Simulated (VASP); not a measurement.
Here is a VASP 6.6.1 calculation.

File POSCAR:

```
TiRh
1.0
    3.0037778163      0.0000000000      0.0000000000
    0.0000000000      3.0037778163      0.0000000000
    0.0000000000      0.0000000000      3.0037778163
Ti Rh
1 1
Direct
    0.5000000000      0.5000000000      0.5000000000
    0.0000000000      0.0000000000      0.0000000000
```

File INCAR.step1:

```
ALGO = Normal
EDIFF = 1E-5
ENCUT = 550
GGA = PE
GGA_COMPAT = F
ISMEAR = -1
LASPH = T
LCHARG = F
LREAL = F
LWAVE = T
NBANDS = 20
NELM = 120
PREC = Accurate
SIGMA = 0.05
```

Contents of INCAR.step2:

```
ALGO = Normal
EDIFF = 1E-6
ENCUT = 550
GGA_COMPAT = F
ISIF = 2
ISMEAR = -1
ISTART = 1
LASPH = T
LCHARG = T
LELF = T
LMIXTAU = T
LREAL = F
LVHAR = T
LWAVE = F
METAGGA = R2SCAN
NBANDS = 20
NELM = 120
PREC = Accurate
SIGMA = 0.05
```

Contents of KPOINTS:

```
k-points
0
Gamma
  7 7 7
```

Potentials or basis: VASP PAW PBE potentials, release 64 (Ti_sv, Rh_pv).

Run with:

```console
$ cat potpaw_PBE.64/Ti_sv/POTCAR potpaw_PBE.64/Rh_pv/POTCAR > POTCAR
$ cp INCAR.step1 INCAR
$ mpirun -np 1 vasp_std > vasp.out
$ cp INCAR.step2 INCAR
$ mpirun -np 1 vasp_std > vasp.out
```

(1) Estimate the pressure.

(2) Estimate the band gap on the k mesh.

## Answers

(1) 21.2 GPa.

(2) zero (an odd number of electrons rules out a gap without spin polarisation).

Caveat: the cell stands under pressure; the PAW data sets were made with another functional, which shifts forces and pressure a little.

The r2SCAN single point behind this (2 atoms in its input) took 57 s (wall time) on one MPI rank of Intel Xeon 8259CL. The host was shared, so the time is rough.
